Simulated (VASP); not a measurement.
# TaTi (Cmmm) in VASP: further runs

One crystal, TaTi, is run at these levels: PBEsol; tasks: single point.

Everything below comes from runs of VASP 6.6.1. Logs are shortened: lines on timing, memory, paths and dates and some standing lists are left out, and cuts for length are marked.

### 1 Starting point

Symmetry: Cmmm, No. 65, orthorhombic system. The conventional cell has a = 3.266 Å, b = 4.595 Å, c = 4.684 Å, α = 90.00°, β = 90.00°, γ = 90.00°. Ti (site symmetry mmm) is surrounded by 4 Ti at 2.82 Å and 4 Ta at 2.86 Å. Around Ta (site symmetry mmm) lie 4 Ta at 2.82 Å and 4 Ti at 2.86 Å.

The cell comes from a database or a generator and needn't be the stable form of this composition.

### 2 Single point, PBEsol

The input, INCAR:

```
SYSTEM = TaTi
PREC = Accurate
ENCUT = 520
EDIFF = 1E-6
ISMEAR = -1
SIGMA = 0.05
LREAL = .False.
LASPH = .True.
NELM = 100
ALGO = Normal
ISIF = 2
LWAVE = .False.
LCHARG = .True.
GGA = PS
LELF = .True.
LVHAR = .True.
NBANDS = 18
```

The input, KPOINTS:

```
Automatic mesh
0
Gamma
  12 12 7
  0 0 0
```

The input, POSCAR:

```
TaTi
1.0
    1.6328756750     -2.2974926500      0.0000000000
    1.6328756750      2.2974926500      0.0000000000
    0.0000000000      0.0000000000      4.6841286900
Ti Ta
1 1
Direct
    0.5000000000      0.5000000000      0.5000000000
    0.0000000000      0.0000000000      0.0000000000
```

Potentials or basis: VASP PAW PBE potentials, release 64 (Ti_sv, Ta_pv).

On the command line:

```
$ cat potpaw_PBE.64/Ti_sv/POTCAR potpaw_PBE.64/Ta_pv/POTCAR > POTCAR
$ mpirun -np 1 vasp_std > vasp.out
```

OUTCAR:

```text
SYSTEM = TaTi
   PREC = Accurate
   ENCUT = 520
   EDIFF = 1E-6
   ISMEAR = -1
   LREAL = .False.
   LASPH = .True.
   NELM = 100
   ISIF = 2
   GGA = PS

 ion  position               nearest neighbor table
   1  0.500  0.500  0.500-   2 2.86   2 2.86   2 2.86   2 2.86
   2  0.000  0.000  0.000-   1 2.86   1 2.86   1 2.86   1 2.86

  LATTYP: Found a base centered orthorhombic cell.
 ALAT       =     3.2657513500
 B/A-ratio  =     1.4070223993
 C/A-ratio  =     1.4343188406

  Lattice vectors:

 A1 = (   1.6328756750,  -2.2974926500,   0.0000000000)
 A2 = (   1.6328756750,   2.2974926500,   0.0000000000)
 A3 = (   0.0000000000,   0.0000000000,   4.6841286900)

Analysis of symmetry for initial positions (statically):
=====================================================================
 Subroutine PRICEL returns:
 Original cell was already a primitive cell.

 Routine SETGRP: Setting up the symmetry group for a
 base centered orthorhombic supercell.

 Subroutine GETGRP returns: Found  8 space group operations
 (whereof  8 operations were pure point group operations)
 out of a pool of  8 trial point group operations.

The static configuration has the point symmetry D_2h.

Analysis of symmetry for dynamics (positions and initial velocities):
=====================================================================
 Subroutine PRICEL returns:
 Original cell was already a primitive cell.

 Routine SETGRP: Setting up the symmetry group for a
 base centered orthorhombic supercell.

 Subroutine GETGRP returns: Found  8 space group operations
 (whereof  8 operations were pure point group operations)
 out of a pool of  8 trial point group operations.

The dynamic configuration has the point symmetry D_2h.

 Subroutine INISYM returns: Found  8 space group operations
 (whereof  8 operations are pure point group operations),
 and found     1 'primitive' translations

----------------------------------------------------------------------------------------

                                     Primitive cell

  volume of cell :      35.1452

  direct lattice vectors                    reciprocal lattice vectors
     1.632875675 -2.297492650  0.000000000     0.306208248 -0.217628553  0.000000000
     1.632875675  2.297492650  0.000000000     0.306208248  0.217628553  0.000000000
     0.000000000  0.000000000  4.684128690     0.000000000  0.000000000  0.213486876

  length of vectors
     2.818644257  2.818644257  4.684128690     0.375666978  0.375666978  0.213486876

  position of ions in fractional coordinates (direct lattice)
     0.500000000  0.500000000  0.500000000
     0.000000000  0.000000000  0.000000000

  ion indices of the primitive-cell ions
   primitive index   ion index
                 1           1
                 2           2

----------------------------------------------------------------------------------------

 KPOINTS: Automatic mesh

Automatic generation of k-mesh.
 Grid dimensions read from file:
 generate k-points for:   12   12    7

 Generating k-lattice:

  Cartesian coordinates                     Fractional coordinates (reciprocal lattice)
     0.025517354 -0.018135713  0.000000000     0.083333333  0.000000000  0.000000000
     0.025517354  0.018135713  0.000000000     0.000000000  0.083333333  0.000000000
     0.000000000  0.000000000  0.030498125     0.000000000  0.000000000  0.142857143

  Length of vectors
     0.031305581  0.031305581  0.030498125

  Shift w.r.t. Gamma in fractional coordinates (k-lattice)
     0.000000000  0.000000000  0.000000000

 Subroutine IBZKPT returns following result:
 ===========================================

 Found    172 irreducible k-points:

 Following reciprocal coordinates:
            Coordinates               Weight
  0.000000  0.000000  0.000000      1.000000
  0.083333  0.000000  0.000000      4.000000
  0.166667 -0.000000  0.000000      4.000000
  0.250000  0.000000  0.000000      4.000000
  0.333333  0.000000  0.000000      4.000000
  0.416667  0.000000  0.000000      4.000000
[... 16 lines left out ...]
  0.500000  0.166667  0.000000      4.000000
 -0.416667  0.166667  0.000000      4.000000
 [... further k-points ...]
   k-points           NKPTS =    172   k-points in BZ     NKDIM =    172   number of bands    NBANDS=     18
   number of dos      NEDOS =    301   number of ions     NIONS =      2
   total plane-waves  NPLWV =  20736
   dimension x,y,z NGX =    24 NGY =   24 NGZ =   36
   dimension x,y,z NGXF=    48 NGYF=   48 NGZF=   72
   ions per type =               1   1
   NGX,Y,Z   is equivalent  to a cutoff of  14.16, 14.16, 12.78 a.u.
   NGXF,Y,Z  is equivalent  to a cutoff of  28.31, 28.31, 25.55 a.u.
 SYSTEM =  TaTi
   PREC   = accura    normal or accurate (medium, high low for compatibility)
   ISTART =      0    job   : 0-new  1-cont  2-samecut
   ICHARG =      2    charge: 1-file 2-atom 10-const
   ISPIN  =      1    spin polarized calculation?
   LNONCOLLINEAR =      F non collinear calculations
   LSORBIT =      F    spin-orbit coupling
   LASPH  =      T    aspherical Exc in radial PAW
   ENCUT  =  520.0 eV  38.22 Ry    6.18 a.u.   5.24  5.24  8.71*2*pi/ulx,y,z
   NELM   =    100;   NELMIN=  2; NELMDL= -5     # of ELM steps
   EDIFF  = 0.1E-05   stopping-criterion for ELM
   LREAL  =      F    real-space projection
   EDIFFG = 0.1E-04   stopping-criterion for IOM
   NSW    =      0    number of steps for IOM
   IBRION =     -1    ionic relax: 0-MD 1-quasi-New 2-CG
   NFREE  =      0    steps in history (QN), initial steepest desc. (CG)
   ISIF   =      2    stress and relaxation
   ISYM   =      2    0-nonsym 1-usesym 2-fastsym
   POTIM  = 0.5000    time-step for ionic-motion
   TEBEG  =    0.0;   TEEND  =   0.0 temperature during run
   PSTRESS=    0.0 pullay stress
   NELECT =      23.0000    total number of electrons
   NUPDOWN=      -1.0000    fix difference up-down
   EMIN   =  10.00;   EMAX   =-10.00  energy-range for DOS
   EFERMI =   0.00;   METHOD = LEGACY
   ISMEAR =    -1;   SIGMA  =   0.05  broadening in eV -4-tet -1-fermi 0-gaus
   EFERMI_NEDOS =   21; number of points for ismear=-14 and -15
   IALGO  =     38    algorithm
   IMIX   =      4    mixing-type and parameters
     AMIX     =   0.40;   BMIX     =  1.00
     AMIX_MAG =   1.60;   BMIX_MAG =  1.00
  volume/ion in A,a.u.               =      17.57       118.59
  Fermi-wavevector in a.u.,A,eV,Ry     =   1.421332  2.685927 27.486267  2.020184
  Thomas-Fermi vector in A             =   2.542153
   LORBIT       =      0    0 simple, 1 ext, 2 COOP (PROOUT), +10 PAW based schemes
   GGA     = PS    functional components
   LHFCALC =     F    Hartree Fock is set to
   AEXX    =    0.0000 exact exchange contribution
   IVDW    =     0    specifies the selected vdW correction
   LEPSILON=     F    determine dielectric tensor
   LRPA    =     F    only Hartree local field effects (RPA)
 non-spin polarized calculation
  energy-cutoff  :      520.00
  volume of cell :       35.15
 maximum number of plane-waves:       958
 NGX is ok and might be reduce to    24
   NGX = 11   NGY = 11   NGZ = 17

 number of electron      22.9999997 magnetization

 Free energy of the ion-electron system (eV)
  ---------------------------------------------------
  ext. energy  EPLUGINS =         0.00000000
  ---------------------------------------------------
  free energy    TOTEN  =       -20.77487892 eV

  energy without entropy =      -20.74580117  energy(sigma->0) =      -20.76034005

 E-fermi :   6.6815     XC(G=0): -12.2332

 val. band max:        6.6775080130   @ k =   0.5000   0.3333   0.4286
 cond. band min:       6.6860540152   @ k =   0.5000   0.5000   0.2857
 fundamental gap:      0.0085460022
 Fermi energy:         6.6815311080

 k-point     1 :       0.0000    0.0000    0.0000
  band No.  band energies     occupation
      1     -49.5414      2.00000
      2     -27.1520      2.00000
      3     -26.5458      2.00000
      4     -26.3047      2.00000
      5     -25.7116      2.00000
      6     -25.6433      2.00000
[... 10 lines left out ...]
     17      10.6653      0.00000
     18      11.3982      0.00000

 k-point     2 :       0.0833    0.0000    0.0000
  band No.  band energies     occupation
      1     -49.5369      2.00000
      2     -27.1357      2.00000
      3     -26.5818      2.00000
      4     -26.3392      2.00000
      5     -25.7165      2.00000
      6     -25.6671      2.00000
[... 10 lines left out ...]
     17      10.5982      0.00000
     18      11.4039      0.00000

 k-point     3 :       0.1667   -0.0000    0.0000
  band No.  band energies     occupation
      1     -49.5243      2.00000
      2     -27.0904      2.00000
      3     -26.7186      2.00000
      4     -26.3923      2.00000
      5     -25.7553      2.00000
      6     -25.7308      2.00000
[... 10 lines left out ...]
     17      10.5722      0.00000
     18      11.3056      0.00000

 k-point     4 :       0.2500    0.0000    0.0000
  band No.  band energies     occupation
      1     -49.5072      2.00000
      2     -27.0258      2.00000
      3     -26.9428      2.00000
      4     -26.4202      2.00000
      5     -25.8837      2.00000
      6     -25.7528      2.00000
[... 375 lines left out ...]
      4     -26.6783      2.00000
      5     -26.0891      2.00000
      6     -25.7964      2.00000
[... 10 lines left out ...]
     17      10.6924      0.00000
     18      12.3351      0.00000

 k-point    23 :       0.5000    0.1667    0.0000
  band No.  band energies     occupation
      1     -49.4605      2.00000
      2     -27.3563      2.00000
      3     -26.8830      2.00000
      4     -26.6583      2.00000
      5     -26.1056      2.00000
      6     -25.7750      2.00000
[... 10 lines left out ...]
     17      10.5769      0.00000
     18      12.9285      0.00000

 k-point    24 :      -0.4167    0.1667    0.0000
  band No.  band energies     occupation
      1     -49.4670      2.00000
      2     -27.2783      2.00000
      3     -26.9258      2.00000
      4     -26.6386      2.00000
      5     -26.0616      2.00000
      6     -25.7470      2.00000
[... 10 lines left out ...]
     17      10.7675      0.00000
     18      12.2831      0.00000

 [... further k-points ...]

------------------------ aborting loop because EDIFF is reached ----------------------------------------

  FORCE on cell =-STRESS in cart. coord.  units (eV):
  Direction    XX          YY          ZZ          XY          YZ          ZX
  --------------------------------------------------------------------------------------
  -------------------------------------------------------------------------------------
  Total       -1.0475947     -0.8871819     -1.1072452      0.0000000      0.0000000      0.0000000
  in kB      -47.7570835    -40.4442868    -50.4763931      0.0000000      0.0000000      0.0000000
  external PRESSURE =     -46.2259211 kB  Pullay stress =       0.0000000 kB

 VOLUME and BASIS-vectors are now :
 -----------------------------------------------------------------------------
  energy-cutoff  :      520.00
  volume of cell :       35.15
      direct lattice vectors                 reciprocal lattice vectors
     1.632875675 -2.297492650  0.000000000     0.306208248 -0.217628553  0.000000000
     1.632875675  2.297492650  0.000000000     0.306208248  0.217628553  0.000000000
     0.000000000  0.000000000  4.684128690     0.000000000  0.000000000  0.213486876

 POSITION                                       TOTAL-FORCE (eV/Angst)
 -----------------------------------------------------------------------------------
      1.63288      0.00000      2.34206         0.000000      0.000000      0.000000
      0.00000      0.00000      0.00000        -0.000000      0.000000      0.000000
 -----------------------------------------------------------------------------------
    total drift:                                0.000000      0.000000     -0.000000

  FREE ENERGIE OF THE ION-ELECTRON SYSTEM (eV)
  ---------------------------------------------------
  free  energy   TOTEN  =       -20.7748789210 eV

  energy  without entropy=      -20.7458011738  energy(sigma->0) =      -20.76034005
```

It took 1.9 min on 1 thread of Intel Xeon Platinum 8375C at 2.90GHz (Ice Lake), shared host; peak memory 0.24 GiB.

Results:

```
Free energy            : -20.7749 eV
Pressure               : -4.6 GPa
Band gap on the k mesh : none (metal or under the smearing width)
```

Stress tensor (GPa, compression positive):
```
-4.78  0.00  0.00
 0.00 -4.04  0.00
 0.00  0.00 -5.05
```

Caveat: the PAW data sets were made with another functional, which shifts forces and pressure a little. The run has no spin-orbit coupling, so splittings on Ta are missing.

### 3 Single point, PBEsol, collinear spin, zero start

The input, INCAR:

```
  ALGO = Normal
  EDIFF = 1E-6
  ENCUT = 520
  GGA = PS
  ISIF = 2
  ISMEAR = -1
  ISPIN = 2
  LASPH = True
  LCHARG = False
  LMAXMIX = 4
  LORBIT = 11
  LREAL = False
  LWAVE = False
  MAGMOM = 0 0
  NBANDS = 22
  NELM = 150
  NUPDOWN = 0.0
  PREC = Accurate
  SIGMA = 0.05
```

The input, KPOINTS:

```
k-points
0
Gamma
  12 12 7
```

POSCAR is that of step 2.

Potentials or basis: VASP PAW PBE potentials, release 64 (Ti_sv, Ta_pv).

On the command line:

```
$ cat potpaw_PBE.64/Ti_sv/POTCAR potpaw_PBE.64/Ta_pv/POTCAR > POTCAR
$ mpirun -np 1 vasp_std > vasp.out
```

OUTCAR:

```text
EDIFF = 1E-6
   ENCUT = 520
   GGA = PS
   ISIF = 2
   ISMEAR = -1
   ISPIN = 2
   LASPH = True
   LORBIT = 11
   LREAL = False
   NELM = 150
   NUPDOWN = 0.0
   PREC = Accurate

 ion  position               nearest neighbor table
   1  0.500  0.500  0.500-   2 2.86   2 2.86   2 2.86   2 2.86
   2  0.000  0.000  0.000-   1 2.86   1 2.86   1 2.86   1 2.86

  LATTYP: Found a base centered orthorhombic cell.
 ALAT       =     3.2657513500
 B/A-ratio  =     1.4070223993
 C/A-ratio  =     1.4343188406

  Lattice vectors:

 A1 = (   1.6328756750,  -2.2974926500,   0.0000000000)
 A2 = (   1.6328756750,   2.2974926500,   0.0000000000)
 A3 = (   0.0000000000,   0.0000000000,   4.6841286900)

Analysis of symmetry for initial positions (statically):
=====================================================================
 Subroutine PRICEL returns:
 Original cell was already a primitive cell.

 Routine SETGRP: Setting up the symmetry group for a
 base centered orthorhombic supercell.

 Subroutine GETGRP returns: Found  8 space group operations
 (whereof  8 operations were pure point group operations)
 out of a pool of  8 trial point group operations.

The static configuration has the point symmetry D_2h.

Analysis of symmetry for dynamics (positions and initial velocities):
=====================================================================
 Subroutine PRICEL returns:
 Original cell was already a primitive cell.

 Routine SETGRP: Setting up the symmetry group for a
 base centered orthorhombic supercell.

 Subroutine GETGRP returns: Found  8 space group operations
 (whereof  8 operations were pure point group operations)
 out of a pool of  8 trial point group operations.

The dynamic configuration has the point symmetry D_2h.

Analysis of structural, dynamic, and magnetic symmetry:
=====================================================================
 Subroutine PRICEL returns:
 Original cell was already a primitive cell.

 Routine SETGRP: Setting up the symmetry group for a
 base centered orthorhombic supercell.

[... 151 lines left out ...]
  free energy    TOTEN  =       -20.77487888 eV

  energy without entropy =      -20.74579953  energy(sigma->0) =      -20.76033920

 E-fermi :   6.6815     XC(G=0): -12.2332

 val. band max:        6.6775057989   @ k =   0.5000   0.3333   0.4286
 cond. band min:       6.6860243760   @ k =   0.5000   0.5000   0.2857
 fundamental gap:      0.0085185772
 Fermi energy:         6.6814994042

 spin component 1

 k-point     1 :       0.0000    0.0000    0.0000
  band No.  band energies     occupation
      1     -49.5416      1.00000
      2     -27.1519      1.00000
      3     -26.5457      1.00000
      4     -26.3047      1.00000
      5     -25.7117      1.00000
      6     -25.6435      1.00000
[... 589 lines left out ...]
     21      16.7654      0.00000
     22      21.0674      0.00000

 [... further k-points ...]

 spin component 2

 k-point     1 :       0.0000    0.0000    0.0000
  band No.  band energies     occupation
      1     -49.5416      1.00000
      2     -27.1519      1.00000
      3     -26.5457      1.00000
      4     -26.3047      1.00000
      5     -25.7117      1.00000
      6     -25.6435      1.00000
[... 589 lines left out ...]
     21      16.7654      0.00000
     22      21.0675      0.00000

 [... further k-points ...]

------------------------ aborting loop because EDIFF is reached ----------------------------------------

  FORCE on cell =-STRESS in cart. coord.  units (eV):
  Direction    XX          YY          ZZ          XY          YZ          ZX
  --------------------------------------------------------------------------------------
  -------------------------------------------------------------------------------------
  Total       -1.0459176     -0.8859757     -1.1058726      0.0000000      0.0000000      0.0000000
  in kB      -47.6806315    -40.3892985    -50.4138231      0.0000000      0.0000000      0.0000000
  external PRESSURE =     -46.1612510 kB  Pullay stress =       0.0000000 kB

 VOLUME and BASIS-vectors are now :
 -----------------------------------------------------------------------------
  energy-cutoff  :      520.00
  volume of cell :       35.15
      direct lattice vectors                 reciprocal lattice vectors
     1.632875675 -2.297492650  0.000000000     0.306208248 -0.217628553  0.000000000
     1.632875675  2.297492650  0.000000000     0.306208248  0.217628553  0.000000000
     0.000000000  0.000000000  4.684128690     0.000000000  0.000000000  0.213486876

 POSITION                                       TOTAL-FORCE (eV/Angst)
 -----------------------------------------------------------------------------------
      1.63288      0.00000      2.34206         0.000000     -0.000000      0.000000
      0.00000      0.00000      0.00000         0.000000      0.000000      0.000000
 -----------------------------------------------------------------------------------
    total drift:                                0.000000      0.000000     -0.000000

  FREE ENERGIE OF THE ION-ELECTRON SYSTEM (eV)
  ---------------------------------------------------
  free  energy   TOTEN  =       -20.7748788770 eV

  energy  without entropy=      -20.7457995326  energy(sigma->0) =      -20.76033920

 total charge

# of ion       s       p       d       tot
------------------------------------------
    1        2.238   6.138   1.908  10.284
    2        0.381   6.140   2.413   8.934
--------------------------------------------------
tot          2.619  12.278   4.321  19.218

 magnetization (x)

# of ion       s       p       d       tot
------------------------------------------
    1       -0.000   0.000   0.000   0.000
    2        0.000   0.000   0.000   0.000
--------------------------------------------------
tot         -0.000   0.000   0.000   0.000
```

stdout:

```text
POSCAR found type information on POSCAR TiTa
 POSCAR found :  2 types and       2 ions
 scaLAPACK will be used
 -----------------------------------------------------------------------------
|                                                                             |
|                                                                             |
|     You enforced a specific xc type in the INCAR file but a different       |
|     I HOPE YOU KNOW WHAT YOU ARE DOING!                                     |
|                                                                             |
 -----------------------------------------------------------------------------

 LDA part: xc-table for (Slater+PW92), standard interpolation
 POSCAR, INCAR and KPOINTS ok, starting setup
 FFT: planning ... GRIDC
 FFT: planning ... GRID_SOFT
 FFT: planning ... GRID
 WAVECAR not read
 entering main loop
```

It took 2.1 min on 1 thread of Intel Xeon 6975P-C, shared host; peak memory 0.33 GiB.

Results:

```
Free energy                                           : -20.7749 eV
Pressure                                              : -4.6 GPa
Net moment                                            : 0.00 μB per cell
Valence electrons inside the program's atomic spheres : Ti 10.28; Ta 8.93
```

Caveat: the PAW data sets were made with another functional, which shifts forces and pressure a little; the total moment is fixed, so each spin has its own Fermi level.

(Part 1 of 2 ends here.)
